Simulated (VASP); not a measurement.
# Sc3SnC (Pm-3m) in VASP: notebook

Runs on Sc3SnC. Level: PBEsol. Tasks: single point.

Everything below comes from runs of VASP 6.6.1. Logs are shortened: lines on timing, memory, paths and dates and some standing lists are left out, and cuts for length are marked.

## 1. The cell of the first run

The structure is cubic, space group Pm-3m (No. 221). Conventional cell: a = 4.365 Å, b = 4.365 Å, c = 4.365 Å, α = 90.00°, β = 90.00°, γ = 90.00°. Within 2.9 Å of Sc (site symmetry 4/mmm) lie 2 C at 2.18 Å. Sn (site symmetry m-3m) has 12 Sc at 3.09 Å and 8 C at 3.78 Å within 4.1 Å. C (site symmetry m-3m) has 6 Sc at 2.18 Å within 2.9 Å.

## 2. Single point, PBEsol

Contents of INCAR:

```
SYSTEM = Sc3SnC
  ALGO = Normal
  EDIFF = 1E-6
  ENCUT = 520
  GGA = PS
  ISIF = 2
  ISMEAR = 1
  LASPH = .True.
  LCHARG = .True.
  LELF = .True.
  LREAL = .False.
  LVHAR = .True.
  LWAVE = .False.
  NBANDS = 34
  NELM = 80
  PREC = Accurate
  SIGMA = 0.1
```

Contents of KPOINTS:

```
k-points
0
Gamma
  5 5 5
  0 0 0
```

Contents of POSCAR:

```
Sc3SnC
1.0
    4.3651610541      0.0000000000      0.0000000000
    0.0000000000      4.3651610541      0.0000000000
    0.0000000000      0.0000000000      4.3651610541
Sc Sn C
3 1 1
Direct
    0.0000000000      0.5000000000      0.5000000000
    0.5000000000      0.5000000000      0.0000000000
    0.5000000000      0.0000000000      0.5000000000
    0.0000000000      0.0000000000      0.0000000000
    0.5000000000      0.5000000000      0.5000000000
```

Potentials or basis: VASP PAW PBE potentials, release 64 (Sc_sv, Sn_d, C).

Command:

```console
$ cat potpaw_PBE.64/Sc_sv/POTCAR potpaw_PBE.64/Sn_d/POTCAR potpaw_PBE.64/C/POTCAR > POTCAR
$ mpirun -np 1 vasp_std > vasp.out
```

OUTCAR:

```text
SYSTEM = Sc3SnC
   EDIFF = 1E-6
   ENCUT = 520
   GGA = PS
   ISIF = 2
   ISMEAR = 1
   LASPH = .True.
   LREAL = .False.
   NELM = 80
   PREC = Accurate

 ion  position               nearest neighbor table
   1  0.000  0.500  0.500-   5 2.18   5 2.18   4 3.09   2 3.09   2 3.09   4 3.09   3 3.09   4 3.09
                             4 3.09   2 3.09   3 3.09   3 3.09   2 3.09   3 3.09
   2  0.500  0.500  0.000-   5 2.18   5 2.18   4 3.09   1 3.09   1 3.09   3 3.09   3 3.09   3 3.09
                             4 3.09   3 3.09   1 3.09   4 3.09   1 3.09   4 3.09
   3  0.500  0.000  0.500-   5 2.18   5 2.18   4 3.09   1 3.09   2 3.09   4 3.09   1 3.09   2 3.09
                             2 3.09   2 3.09   1 3.09   4 3.09   4 3.09   1 3.09
   4  0.000  0.000  0.000-   1 3.09   2 3.09   3 3.09   1 3.09   3 3.09   1 3.09   2 3.09   1 3.09
                             2 3.09   3 3.09   3 3.09   2 3.09
   5  0.500  0.500  0.500-   1 2.18   2 2.18   3 2.18   2 2.18   3 2.18   1 2.18

  LATTYP: Found a simple cubic cell.
 ALAT       =     4.3651610541

  Lattice vectors:

 A1 = (   4.3651610541,   0.0000000000,   0.0000000000)
 A2 = (   0.0000000000,   4.3651610541,   0.0000000000)
 A3 = (   0.0000000000,   0.0000000000,   4.3651610541)

Analysis of symmetry for initial positions (statically):
=====================================================================
 Subroutine PRICEL returns:
 Original cell was already a primitive cell.

 Routine SETGRP: Setting up the symmetry group for a
 simple cubic supercell.

 Subroutine GETGRP returns: Found 48 space group operations
 (whereof 48 operations were pure point group operations)
 out of a pool of 48 trial point group operations.

The static configuration has the point symmetry O_h .

Analysis of symmetry for dynamics (positions and initial velocities):
=====================================================================
 Subroutine PRICEL returns:
 Original cell was already a primitive cell.

 Routine SETGRP: Setting up the symmetry group for a
 simple cubic supercell.

 Subroutine GETGRP returns: Found 48 space group operations
 (whereof 48 operations were pure point group operations)
 out of a pool of 48 trial point group operations.

The dynamic configuration has the point symmetry O_h .

 Subroutine INISYM returns: Found 48 space group operations
 (whereof 48 operations are pure point group operations),
 and found     1 'primitive' translations

----------------------------------------------------------------------------------------

                                     Primitive cell
[... 85 lines left out ...]
   NSW    =      0    number of steps for IOM
   IBRION =     -1    ionic relax: 0-MD 1-quasi-New 2-CG
   NFREE  =      0    steps in history (QN), initial steepest desc. (CG)
   ISIF   =      2    stress and relaxation
   ISYM   =      2    0-nonsym 1-usesym 2-fastsym
   POTIM  = 0.5000    time-step for ionic-motion
   TEBEG  =    0.0;   TEEND  =   0.0 temperature during run
   PSTRESS=    0.0 pullay stress
   NELECT =      51.0000    total number of electrons
   NUPDOWN=      -1.0000    fix difference up-down
   EMIN   =  10.00;   EMAX   =-10.00  energy-range for DOS
   EFERMI =   0.00;   METHOD = LEGACY
   ISMEAR =     1;   SIGMA  =   0.10  broadening in eV -4-tet -1-fermi 0-gaus
   EFERMI_NEDOS =   21; number of points for ismear=-14 and -15
   IALGO  =     38    algorithm
   IMIX   =      4    mixing-type and parameters
     AMIX     =   0.40;   BMIX     =  1.00
     AMIX_MAG =   1.60;   BMIX_MAG =  1.00
  volume/ion in A,a.u.               =      16.64       112.26
  Fermi-wavevector in a.u.,A,eV,Ry     =   1.390800  2.628231 26.318077  1.934324
  Thomas-Fermi vector in A             =   2.514700
   LORBIT       =      0    0 simple, 1 ext, 2 COOP (PROOUT), +10 PAW based schemes
   GGA     = PS    functional components
   LHFCALC =     F    Hartree Fock is set to
   AEXX    =    0.0000 exact exchange contribution
   IVDW    =     0    specifies the selected vdW correction
   LEPSILON=     F    determine dielectric tensor
   LRPA    =     F    only Hartree local field effects (RPA)
 non-spin polarized calculation
 Methfessel and Paxton  Order N= 1 SIGMA  =   0.10
  energy-cutoff  :      520.00
  volume of cell :       83.18
 maximum number of plane-waves:      2257
   NGX = 17   NGY = 17   NGZ = 17

 number of electron      50.9999979 magnetization

 Free energy of the ion-electron system (eV)
  ---------------------------------------------------
  ext. energy  EPLUGINS =         0.00000000
  ---------------------------------------------------
  free energy    TOTEN  =       -37.76366246 eV

  energy without entropy =      -37.76579492  energy(sigma->0) =      -37.76437328

 E-fermi :   7.1662     XC(G=0): -11.4385

 val. band max:        7.1202886889   @ k =   0.2000   0.2000   0.2000
 cond. band min:       7.2938160617   @ k =   0.4000   0.2000   0.0000
 fundamental gap:      0.1735273728
 Fermi energy:         7.1661835091

 k-point     1 :       0.0000    0.0000    0.0000
  band No.  band energies     occupation
      1     -41.7785      2.00000
      2     -41.6447      2.00000
      3     -41.6447      2.00000
      4     -20.7771      2.00000
      5     -20.7771      2.00000
      6     -20.7771      2.00000
[... 359 lines left out ...]
     33      10.0443      0.00000
     34      10.6770      0.00000

------------------------ aborting loop because EDIFF is reached ----------------------------------------

  FORCE on cell =-STRESS in cart. coord.  units (eV):
  Direction    XX          YY          ZZ          XY          YZ          ZX
  --------------------------------------------------------------------------------------
  -------------------------------------------------------------------------------------
  Total        5.3570334      5.3570334      5.3570334     -0.0000000     -0.0000000     -0.0000000
  in kB      103.1891713    103.1891713    103.1891713     -0.0000000     -0.0000000     -0.0000000
  external PRESSURE =     103.1891713 kB  Pullay stress =       0.0000000 kB

 VOLUME and BASIS-vectors are now :
 -----------------------------------------------------------------------------
  energy-cutoff  :      520.00
  volume of cell :       83.18
      direct lattice vectors                 reciprocal lattice vectors
     4.365161054  0.000000000  0.000000000     0.229086622  0.000000000  0.000000000
     0.000000000  4.365161054  0.000000000     0.000000000  0.229086622  0.000000000
     0.000000000  0.000000000  4.365161054     0.000000000  0.000000000  0.229086622

 POSITION                                       TOTAL-FORCE (eV/Angst)
 -----------------------------------------------------------------------------------
      0.00000      2.18258      2.18258         0.000000      0.000000      0.000000
      2.18258      2.18258      0.00000         0.000000      0.000000      0.000000
      2.18258      0.00000      2.18258         0.000000      0.000000      0.000000
      0.00000      0.00000      0.00000         0.000000      0.000000      0.000000
      2.18258      2.18258      2.18258         0.000000      0.000000      0.000000
 -----------------------------------------------------------------------------------
    total drift:                                0.000000     -0.000000     -0.000000

  FREE ENERGIE OF THE ION-ELECTRON SYSTEM (eV)
  ---------------------------------------------------
  free  energy   TOTEN  =       -37.7636624577 eV

  energy  without entropy=      -37.7657949159  energy(sigma->0) =      -37.76437328
```

Wall time 21 s (1 thread of AMD EPYC 9R14 (Zen 4), shared host); peak memory 0.15 GiB.

What came out:

* Free energy: -37.7637 eV
* Pressure: 10.3 GPa
* Band gap on the k mesh: zero (an odd number of electrons rules out a gap without spin polarisation)

Levels at points of the mesh, in eV from the Fermi level:
| k point | band 22 | band 23 | band 24 | band 25 | band 26 | band 27 | band 28 | band 29 | band 30 | band 31 |
| --- | --- | --- | --- | --- | --- | --- | --- | --- | --- | --- |
| (0.00, 0.00, 0.00) | -1.76 | -1.26 | -1.26 | -0.68 | -0.68 | -0.68 | 1.16 | 1.16 | 1.16 | 2.41 |

Caveat: the cell stands under pressure; the PAW data sets were made with another functional, which shifts forces and pressure a little; spin-orbit coupling is left out, which moves the levels of the heavy elements.

## 3. Single point, PBEsol

This run uses another cell than the first one, of 17.25 Å³/atom.

Contents of INCAR:

```
PREC     = Accurate       # precision mode
ENCUT    = 520            # plane-wave cutoff, eV
EDIFF    = 1E-7           # SCF threshold, eV
ISMEAR   = 1              # smearing method
SIGMA    = 0.1            # smearing width, eV
LREAL    = False          # projectors in reciprocal space
LASPH    = True           # aspherical terms in the spheres
NELM     = 100            # most SCF steps
ALGO     = Normal         # electronic algorithm
ISIF     = 2              # what is computed and relaxed
LWAVE    = False          # write WAVECAR
LCHARG   = False          # write CHGCAR
GGA      = PS             # functional
NBANDS   = 34             # bands
```

Contents of KPOINTS:

```
regular mesh
0
Gamma
  5 5 5
```

POSCAR: that of step 2 with these lines changed.

```diff
@@ -2,5 +2,5 @@
 1.0
-    4.3651610541      0.0000000000      0.0000000000
-    0.0000000000      4.3651610541      0.0000000000
-    0.0000000000      0.0000000000      4.3651610541
+    4.4185058957      0.0000000000      0.0000000000
+    0.0000000000      4.4185058957      0.0000000000
+    0.0000000000      0.0000000000      4.4185058957
 Sc Sn C
```

Potentials or basis: VASP PAW PBE potentials, release 64 (Sc_sv, Sn_d, C).

Command:

```console
$ cat potpaw_PBE.64/Sc_sv/POTCAR potpaw_PBE.64/Sn_d/POTCAR potpaw_PBE.64/C/POTCAR > POTCAR
$ mpirun -np 1 vasp_std > vasp.out
```

Wall time 34 s (1 thread of AMD EPYC 9R14 (Zen 4), shared host); peak memory 0.18 GiB.

The run converged. Its results:

* Free energy: -37.9142 eV
* Pressure: 5.3 GPa
* Band gap on the k mesh: zero (an odd number of electrons rules out a gap without spin polarisation)

Levels at points of the mesh, in eV from the Fermi level:
```
           k point  band 23  band 24  band 25  band 26  band 27  band 28  band 29  band 30
(0.00, 0.00, 0.00)    -1.23    -1.23    -0.64    -0.64    -0.64     1.07     1.07     1.07
```

Caveat: the cell stands under pressure; the PAW data sets were made with another functional, which shifts forces and pressure a little; spin-orbit coupling is left out, which moves the levels of the heavy elements.

## 4. Single point, PBEsol

This run uses another cell than the first one, of 17.68 Å³/atom.

Contents of INCAR:

```
PREC = Accurate
ENCUT = 520
EDIFF = 1E-6
ISMEAR = 1
SIGMA = 0.1
LREAL = F
LASPH = T
NELM = 100
ALGO = Normal
ISIF = 2
LWAVE = F
LCHARG = T
GGA = PS
LELF = T
LVHAR = T
NBANDS = 34
```

KPOINTS is that of step 3.

POSCAR: that of step 3 with these lines changed.

```diff
@@ -2,5 +2,5 @@
 1.0
-    4.4185058957      0.0000000000      0.0000000000
-    0.0000000000      4.4185058957      0.0000000000
-    0.0000000000      0.0000000000      4.4185058957
+    4.4546716230      0.0000000000      0.0000000000
+    0.0000000000      4.4546716230      0.0000000000
+    0.0000000000      0.0000000000      4.4546716230
 Sc Sn C
```

Command:

```console
$ cat potpaw_PBE.64/Sc_sv/POTCAR potpaw_PBE.64/Sn_d/POTCAR potpaw_PBE.64/C/POTCAR > POTCAR
$ mpirun -np 1 vasp_std > vasp.out
```

Wall time 32 s (1 thread of AMD EPYC 9R14 (Zen 4), shared host); peak memory 0.18 GiB.

The run converged. Its results:

* Free energy: -37.9650 eV
* Pressure: 2.2 GPa
* Band gap on the k mesh: zero (an odd number of electrons rules out a gap without spin polarisation)

Levels at points of the mesh, in eV from the Fermi level:
```
           k point  band 23  band 24  band 25  band 26  band 27  band 28  band 29  band 30
(0.00, 0.00, 0.00)    -1.21    -1.21    -0.62    -0.62    -0.62     1.01     1.01     1.01
```

Caveat: the PAW data sets were made with another functional, which shifts forces and pressure a little; spin-orbit coupling is left out, which moves the levels of the heavy elements.

## 5. The runs side by side

```csv
cell,gap on the mesh (eV),pressure (GPa)
"a = 4.365 Å, 5 atoms",none,10.3
"a = 4.419 Å, 5 atoms",none,5.3
"a = 4.455 Å, 5 atoms",none,2.2
```

Alike in all rows: task single point; level PBEsol; potentials or basis VASP PAW PBE potentials, release 64 (Sc_sv, Sn_d, C); no spin polarisation; k mesh 5 × 5 × 5; cutoff (eV) 520; smearing methfessel-paxton 0.1 eV.

Caveats: the PAW data sets were made with another functional, which shifts forces and pressure a little; spin-orbit coupling is left out, which moves the levels of the heavy elements; the cell stands under pressure (at least some runs).

Absolute energies hang on the potentials; compare differences alone.
